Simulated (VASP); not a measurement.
Input of a VASP 6.6.1 run:

File INCAR:

```
  PREC = Accurate
  ENCUT = 520
  EDIFF = 1E-6
  ISMEAR = 0
  SIGMA = 0.1
  LREAL = F
  LASPH = T
  NELM = 100
  ALGO = Normal
  ISIF = 2
  LWAVE = F
  LCHARG = F
  GGA = PS
  NBANDS = 16
```

The input KPOINTS:

```
regular mesh
0
Gamma
  4 4 4
```

File POSCAR:

```
B3Cl
1.0
    3.9744968432      0.0000000000      0.0000000000
    0.0000000000      3.9744968432      0.0000000000
    0.0000000000      0.0000000000      3.9744968432
B Cl
3 1
Direct
    0.0000000000      0.5000000000      0.5000000000
    0.5000000000      0.0000000000      0.5000000000
    0.5000000000      0.5000000000      0.0000000000
    0.0000000000      0.0000000000      0.0000000000
```

Potentials or basis: VASP PAW PBE potentials, release 64 (B, Cl).

The run is started by

```sh
$ cat potpaw_PBE.64/B/POTCAR potpaw_PBE.64/Cl/POTCAR > POTCAR
$ mpirun -np 1 vasp_std > vasp.out
```

Question: What does it give for the pressure?

Answer: -11.7 GPa.

Question: Estimate the band gap on the k mesh.

Answer: None (metal or under the smearing width).

Caveat: the k mesh is coarse (spacing up to 0.40 Å⁻¹), so the values aren't converged; the PAW data sets were made with another functional, which shifts forces and pressure a little.

The PBEsol single point behind this (4 atoms in its input) took 6 s (wall time) on one MPI rank of AMD EPYC 7R13 (Zen 3). The host was shared with other jobs, which can slow a run.
